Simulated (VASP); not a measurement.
## NdH2: energy above the lowest point against volume scale, fitted and tested on a withheld row

System: NdH2, 1 Nd and 2 H in the cell, space group Fm-3m. From the study “NdH2: structure and properties in VASP”.

Method: PBEsol, DFT+U (Nd f 5 eV), spin-polarised from a ferromagnetic start; plane waves and PAW (Nd, H) (VASP 6.6.1). Settings shared by all rows: PAW datasets (Nd, H), PAW release PBE 64, 9×9×9 k-mesh, ENCUT 440 eV, ISMEAR 0, SIGMA 0.05 eV, starting moments 2.91 -0.011 -0.011 μB. The run is spin-polarised, with a total moment of 3.24 μB a cell. Of 3 collinear starts at PBEsol + U, several lie within a few meV an atom, and the runs go on in a ferromagnetic state that is not the lowest. Spin-orbit coupling is left out, and with elements this heavy it would split and shift bands near the Fermi level. Only a few collinear orders were tried, on the cell as listed. No search among competing phases was made, and a listed structure need not be the one stable at ambient conditions. All values are for a static lattice at zero temperature.

Computed values, one withheld:

| volume scale | energy above the lowest point (meV/atom) |
| --- | --- |
| 0.94 | 15.45 |
| 0.96 | 7.41 |
| 0.98 | ? |
| 1 | 0.00 |
| 1.02 | 0.14 |
| 1.04 | 2.53 |
| 1.06 | 7.04 |

Q: Fit the rows given and predict the energy above the lowest point at volume scale = 0.98.

**Law.** Energy against volume follows the Birch–Murnaghan form, which is a polynomial in the Eulerian strain: third order, a cubic in t = (V/1)^(−2/3) − 1. In symbols, E = c0 + c1 t + c2 t² + c3 t³, with energy above the lowest point in meV/atom.

**Fit.** Least squares on 6 rows gives c0 = -0.0021583, c1 = 80.37, c2 = 6884.14 and c3 = -1920.77.

| volume scale | t | computed | fit | computed − fit |
| --- | --- | --- | --- | --- |
| 0.94 | 0.042113 | 15.45 | 15.448 | 0.002 |
| 0.96 | 0.027588 | 7.41 | 7.414 | -0.004 |
| 1 | 0 | 0.00 | -0.002 | 0.002 |
| 1.02 | -0.013115 | 0.14 | 0.132 | 0.008 |
| 1.04 | -0.025808 | 2.53 | 2.542 | -0.012 |
| 1.06 | -0.038101 | 7.04 | 7.036 | 0.004 |

The slope vanishes at t = -0.005823, so the minimum lies at V = 1 × (1 + t)^(−3/2) = 1.009.

**Prediction.** At volume scale = 0.98, t = 0.01356, so the law predicts 2.349 meV/atom. The computed value is 2.34 meV/atom, 0.009 below the prediction. The row lies between fitted rows, so this is an interpolation. The miss is 1.3 times the rms residual of the fit, 0.006.

Wall times in the study that this comes from, which may hold more runs than are used here (VASP, SCF, PBEsol+U, spin-polarised, NdH2, 3 atoms, k-mesh 9×9×9, cutoff 440 eV): 7 runs, 18 to 22 s each, on 8 MPI ranks of AMD EPYC 7R43 (Zen 3), shared host.

[Hosts, paths, dates, database ids (printed as entryN), source tags and the programs' standing remarks are cut or masked in the printed files.]

[A measured line is paired with the nearest computed mode of its activity, which favours agreement.]

[In band tables of VASP the shares of atoms and orbitals are scaled to a sum of 1 inside the atoms' spheres.]
